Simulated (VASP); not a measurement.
# KRhO3 (Pm-3m) in VASP: settings compared

KRhO3 is run at these levels: BLYP, LDA, PBEsol; tasks: single point.

Everything below comes from runs of VASP 6.6.1. Logs are shortened: lines on timing, memory, paths and dates and some standing lists are left out, and cuts for length are marked.

**1. The cell of the first run**

It takes space group Pm-3m (No. 221, cubic). The conventional cell has a = 3.992 Å, b = 3.992 Å, c = 3.992 Å, α = 90.00°, β = 90.00°, γ = 90.00°. K (site symmetry m-3m) has 12 O at 2.82 Å and 8 Rh at 3.46 Å within 3.7 Å. Rh (site symmetry m-3m) has 6 O at 2.00 Å within 2.6 Å. O (site symmetry 4/mmm) has 2 Rh at 2.00 Å within 2.6 Å.

**2. Single point, BLYP**

File INCAR:

```
PREC = Accurate
ENCUT = 520
EDIFF = 1E-7
ISMEAR = -1
SIGMA = 0.15
LREAL = False
LASPH = True
NELM = 100
ALGO = Normal
ISIF = 2
LWAVE = False
LCHARG = False
GGA = B5
ALDAX = 1.0
AGGAX = 1.0
AGGAC = 1.0
ALDAC = 0.0
NBANDS = 29
```

File KPOINTS:

```
regular mesh
0
Gamma
  7 7 7
```

File POSCAR:

```
KRhO3
1.0
    3.9915800000      0.0000000000      0.0000000000
    0.0000000000      3.9915800000      0.0000000000
    0.0000000000      0.0000000000      3.9915800000
K Rh O
1 1 3
Direct
    0.0000000000      0.0000000000      0.0000000000
    0.5000000000      0.5000000000      0.5000000000
    0.5000000000      0.5000000000      0.0000000000
    0.5000000000      0.0000000000      0.5000000000
    0.0000000000      0.5000000000      0.5000000000
```

Potentials or basis: VASP PAW PBE potentials, release 64 (K_sv, Rh_pv, O).

Launch:

```console
$ cat potpaw_PBE.64/K_sv/POTCAR potpaw_PBE.64/Rh_pv/POTCAR potpaw_PBE.64/O/POTCAR > POTCAR
$ mpirun -np 1 vasp_std > vasp.out
```

OUTCAR:

```text
PREC = Accurate
   ENCUT = 520
   EDIFF = 1E-7
   ISMEAR = -1
   LREAL = False
   LASPH = True
   NELM = 100
   ISIF = 2
   GGA = B5

 ion  position               nearest neighbor table
   1  0.000  0.000  0.000-   3 2.82   4 2.82   5 2.82   4 2.82   5 2.82   3 2.82   5 2.82   5 2.82
                             3 2.82   4 2.82   4 2.82   3 2.82   2 3.46   2 3.46   2 3.46   2 3.46
   2  0.500  0.500  0.500-   3 2.00   4 2.00   5 2.00   3 2.00   4 2.00   5 2.00   1 3.46   1 3.46
                             1 3.46   1 3.46   1 3.46   1 3.46   1 3.46   1 3.46
   3  0.500  0.500  0.000-   2 2.00   2 2.00   1 2.82   1 2.82   1 2.82   1 2.82
   4  0.500  0.000  0.500-   2 2.00   2 2.00   1 2.82   1 2.82   1 2.82   1 2.82
   5  0.000  0.500  0.500-   2 2.00   2 2.00   1 2.82   1 2.82   1 2.82   1 2.82

  LATTYP: Found a simple cubic cell.
 ALAT       =     3.9915800000

  Lattice vectors:

 A1 = (   3.9915800000,   0.0000000000,   0.0000000000)
 A2 = (   0.0000000000,   3.9915800000,   0.0000000000)
 A3 = (   0.0000000000,   0.0000000000,   3.9915800000)

Analysis of symmetry for initial positions (statically):
=====================================================================
 Subroutine PRICEL returns:
 Original cell was already a primitive cell.

 Routine SETGRP: Setting up the symmetry group for a
 simple cubic supercell.

 Subroutine GETGRP returns: Found 48 space group operations
 (whereof 48 operations were pure point group operations)
 out of a pool of 48 trial point group operations.

The static configuration has the point symmetry O_h .

Analysis of symmetry for dynamics (positions and initial velocities):
=====================================================================
 Subroutine PRICEL returns:
 Original cell was already a primitive cell.

 Routine SETGRP: Setting up the symmetry group for a
 simple cubic supercell.

 Subroutine GETGRP returns: Found 48 space group operations
 (whereof 48 operations were pure point group operations)
 out of a pool of 48 trial point group operations.

The dynamic configuration has the point symmetry O_h .

 Subroutine INISYM returns: Found 48 space group operations
 (whereof 48 operations are pure point group operations),
 and found     1 'primitive' translations

----------------------------------------------------------------------------------------

                                     Primitive cell

  volume of cell :      63.5967

  direct lattice vectors                    reciprocal lattice vectors
     3.991580000  0.000000000  0.000000000     0.250527360  0.000000000  0.000000000
     0.000000000  3.991580000  0.000000000     0.000000000  0.250527360  0.000000000
     0.000000000  0.000000000  3.991580000     0.000000000  0.000000000  0.250527360

  length of vectors
     3.991580000  3.991580000  3.991580000     0.250527360  0.250527360  0.250527360

  position of ions in fractional coordinates (direct lattice)
     0.000000000  0.000000000  0.000000000
     0.500000000  0.500000000  0.500000000
     0.500000000  0.500000000  0.000000000
     0.500000000  0.000000000  0.500000000
     0.000000000  0.500000000  0.500000000

  ion indices of the primitive-cell ions
   primitive index   ion index
                 1           1
                 2           2
                 3           3
                 4           4
                 5           5

----------------------------------------------------------------------------------------

 KPOINTS: regular mesh

Automatic generation of k-mesh.
 Grid dimensions read from file:
 generate k-points for:    7    7    7

 Generating k-lattice:

  Cartesian coordinates                     Fractional coordinates (reciprocal lattice)
     0.035789623  0.000000000  0.000000000     0.142857143  0.000000000  0.000000000
     0.000000000  0.035789623  0.000000000     0.000000000  0.142857143  0.000000000
     0.000000000  0.000000000  0.035789623     0.000000000  0.000000000  0.142857143

  Length of vectors
     0.035789623  0.035789623  0.035789623

  Shift w.r.t. Gamma in fractional coordinates (k-lattice)
     0.000000000  0.000000000  0.000000000

 Subroutine IBZKPT returns following result:
 ===========================================

 Found     20 irreducible k-points:

 Following reciprocal coordinates:
            Coordinates               Weight
  0.000000  0.000000  0.000000      1.000000
  0.142857  0.000000  0.000000      6.000000
  0.285714  0.000000  0.000000      6.000000
  0.428571  0.000000  0.000000      6.000000
  0.142857  0.142857  0.000000     12.000000
  0.285714  0.142857  0.000000     24.000000
[... 12 lines left out ...]
  0.428571  0.428571  0.285714     24.000000
  0.428571  0.428571  0.428571      8.000000
   k-points           NKPTS =     20   k-points in BZ     NKDIM =     20   number of bands    NBANDS=     29
   number of dos      NEDOS =    301   number of ions     NIONS =      5
   total plane-waves  NPLWV =  27000
   dimension x,y,z NGX =    30 NGY =   30 NGZ =   30
   dimension x,y,z NGXF=    60 NGYF=   60 NGZF=   60
   ions per type =               1   1   3
   NGX,Y,Z   is equivalent  to a cutoff of  12.49, 12.49, 12.49 a.u.
   NGXF,Y,Z  is equivalent  to a cutoff of  24.99, 24.99, 24.99 a.u.
 SYSTEM =  unknown system
   PREC   = accura    normal or accurate (medium, high low for compatibility)
   ISTART =      0    job   : 0-new  1-cont  2-samecut
   ICHARG =      2    charge: 1-file 2-atom 10-const
   ISPIN  =      1    spin polarized calculation?
   LNONCOLLINEAR =      F non collinear calculations
   LSORBIT =      F    spin-orbit coupling
   LASPH  =      T    aspherical Exc in radial PAW
   ENCUT  =  520.0 eV  38.22 Ry    6.18 a.u.   7.42  7.42  7.42*2*pi/ulx,y,z
   NELM   =    100;   NELMIN=  2; NELMDL= -5     # of ELM steps
   EDIFF  = 0.1E-06   stopping-criterion for ELM
   LREAL  =      F    real-space projection
   EDIFFG = 0.1E-05   stopping-criterion for IOM
   NSW    =      0    number of steps for IOM
   IBRION =     -1    ionic relax: 0-MD 1-quasi-New 2-CG
   NFREE  =      0    steps in history (QN), initial steepest desc. (CG)
   ISIF   =      2    stress and relaxation
   ISYM   =      2    0-nonsym 1-usesym 2-fastsym
   POTIM  = 0.5000    time-step for ionic-motion
   TEBEG  =    0.0;   TEEND  =   0.0 temperature during run
   PSTRESS=    0.0 pullay stress
   NELECT =      42.0000    total number of electrons
   NUPDOWN=      -1.0000    fix difference up-down
   EMIN   =  10.00;   EMAX   =-10.00  energy-range for DOS
   EFERMI =   0.00;   METHOD = LEGACY
   ISMEAR =    -1;   SIGMA  =   0.15  broadening in eV -4-tet -1-fermi 0-gaus
   EFERMI_NEDOS =   21; number of points for ismear=-14 and -15
   IALGO  =     38    algorithm
   IMIX   =      4    mixing-type and parameters
     AMIX     =   0.40;   BMIX     =  1.00
     AMIX_MAG =   1.60;   BMIX_MAG =  1.00
  volume/ion in A,a.u.               =      12.72        85.83
  Fermi-wavevector in a.u.,A,eV,Ry     =   1.425651  2.694089 27.653563  2.032480
  Thomas-Fermi vector in A             =   2.546012
   LORBIT       =      0    0 simple, 1 ext, 2 COOP (PROOUT), +10 PAW based schemes
   GGA     = B5    functional components
   LHFCALC =     F    Hartree Fock is set to
   AEXX    =    0.0000 exact exchange contribution
   IVDW    =     0    specifies the selected vdW correction
   LEPSILON=     F    determine dielectric tensor
   LRPA    =     F    only Hartree local field effects (RPA)
 non-spin polarized calculation
  energy-cutoff  :      520.00
  volume of cell :       63.60
 maximum number of plane-waves:      1743
 NGX is ok and might be reduce to    30
   NGX = 15   NGY = 15   NGZ = 15

 number of electron      41.9999974 magnetization

 Free energy of the ion-electron system (eV)
  ---------------------------------------------------
  ext. energy  EPLUGINS =         0.00000000
  ---------------------------------------------------
  free energy    TOTEN  =       -25.78696044 eV

  energy without entropy =      -25.39174535  energy(sigma->0) =      -25.58935289

 E-fermi :   3.2728     XC(G=0): -10.4266

 val. band max:        3.2614332893   @ k =   0.2857   0.1429   0.0000
 cond. band min:       3.3256515974   @ k =   0.4286   0.4286   0.0000
 fundamental gap:      0.0642183081
 Fermi energy:         3.2727642704

 k-point     1 :       0.0000    0.0000    0.0000
  band No.  band energies     occupation
      1     -44.6915      2.00000
      2     -44.6915      2.00000
      3     -44.6915      2.00000
      4     -24.3454      2.00000
      5     -14.7245      2.00000
      6     -13.9387      2.00000
[... 21 lines left out ...]
     28      13.7538      0.00000
     29      13.7538      0.00000

 k-point     2 :       0.1429    0.0000    0.0000
  band No.  band energies     occupation
      1     -44.6929      2.00000
      2     -44.6914      2.00000
      3     -44.6914      2.00000
      4     -24.3411      2.00000
      5     -14.6818      2.00000
      6     -13.9347      2.00000
[... 21 lines left out ...]
     28      13.7366      0.00000
     29      13.8546      0.00000

 k-point     3 :       0.2857    0.0000    0.0000
  band No.  band energies     occupation
      1     -44.6961      2.00000
      2     -44.6912      2.00000
      3     -44.6912      2.00000
      4     -24.3313      2.00000
      5     -14.6141      2.00000
      6     -13.9259      2.00000
[... 21 lines left out ...]
     28      13.6905      0.00000
     29      14.0704      0.00000

 k-point     4 :       0.4286    0.0000    0.0000
  band No.  band energies     occupation
      1     -44.6986      2.00000
      2     -44.6911      2.00000
      3     -44.6911      2.00000
      4     -24.3234      2.00000
      5     -14.5875      2.00000
      6     -13.9189      2.00000
[... 21 lines left out ...]
     28      13.6544      0.00000
     29      14.2271      0.00000

 k-point     5 :       0.1429    0.1429    0.0000
  band No.  band energies     occupation
      1     -44.6928      2.00000
      2     -44.6928      2.00000
      3     -44.6913      2.00000
      4     -24.3370      2.00000
      5     -14.6314      2.00000
      6     -13.9123      2.00000
[... 21 lines left out ...]
     28      13.7874      0.00000
     29      13.9304      0.00000
[... 382 lines left out ...]
     28      14.0077      0.00000
     29      14.0077      0.00000

 k-point    18 :       0.4286    0.2857    0.2857
  band No.  band energies     occupation
      1     -44.6981      2.00000
      2     -44.6955      2.00000
      3     -44.6954      2.00000
      4     -24.3031      2.00000
      5     -14.0298      2.00000
      6     -13.7318      2.00000
[... 21 lines left out ...]
     28      13.8833      0.00000
     29      14.5180      0.00000

 k-point    19 :       0.4286    0.4286    0.2857
  band No.  band energies     occupation
      1     -44.6980      2.00000
      2     -44.6980      2.00000
      3     -44.6953      2.00000
      4     -24.2978      2.00000
      5     -13.8816      2.00000
      6     -13.6508      2.00000
[... 21 lines left out ...]
     28      14.1659      0.00000
     29      14.9176      0.00000

 k-point    20 :       0.4286    0.4286    0.4286
  band No.  band energies     occupation
      1     -44.6979      2.00000
      2     -44.6979      2.00000
      3     -44.6979      2.00000
      4     -24.2927      2.00000
      5     -13.6752      2.00000
      6     -13.6167      2.00000
[... 21 lines left out ...]
     28      14.4487      0.00000
     29      14.9205      0.00000

------------------------ aborting loop because EDIFF is reached ----------------------------------------

  FORCE on cell =-STRESS in cart. coord.  units (eV):
  Direction    XX          YY          ZZ          XY          YZ          ZX
  --------------------------------------------------------------------------------------
  -------------------------------------------------------------------------------------
  Total        0.7316553      0.7316553      0.7316553      0.0000000     -0.0000000      0.0000000
  in kB       18.4324308     18.4324308     18.4324308      0.0000000     -0.0000000      0.0000000
  external PRESSURE =      18.4324308 kB  Pullay stress =       0.0000000 kB

 VOLUME and BASIS-vectors are now :
 -----------------------------------------------------------------------------
  energy-cutoff  :      520.00
  volume of cell :       63.60
      direct lattice vectors                 reciprocal lattice vectors
     3.991580000  0.000000000  0.000000000     0.250527360  0.000000000  0.000000000
     0.000000000  3.991580000  0.000000000     0.000000000  0.250527360  0.000000000
     0.000000000  0.000000000  3.991580000     0.000000000  0.000000000  0.250527360

 POSITION                                       TOTAL-FORCE (eV/Angst)
 -----------------------------------------------------------------------------------
      0.00000      0.00000      0.00000         0.000000      0.000000      0.000000
      1.99579      1.99579      1.99579         0.000000      0.000000      0.000000
      1.99579      1.99579      0.00000         0.000000      0.000000      0.000000
      1.99579      0.00000      1.99579         0.000000      0.000000      0.000000
      0.00000      1.99579      1.99579         0.000000      0.000000      0.000000
 -----------------------------------------------------------------------------------
    total drift:                                0.000000      0.000000     -0.000000

  FREE ENERGIE OF THE ION-ELECTRON SYSTEM (eV)
  ---------------------------------------------------
  free  energy   TOTEN  =       -25.7869604364 eV

  energy  without entropy=      -25.3917453482  energy(sigma->0) =      -25.58935289
```

Wall time 61 s (1 thread of Intel Xeon Platinum 8259CL at 2.50GHz (Skylake/Cascade Lake), shared host); peak memory 0.18 GiB.

What came out:

```
Free energy            : -25.7870 eV
Pressure               : 1.8 GPa
Band gap on the k mesh : zero (bands 21 and 22 overlap by 1.69 eV)
```

Caveat: the PAW data sets were made with another functional, which shifts forces and pressure a little.

(Part 1 of 2 ends here.)
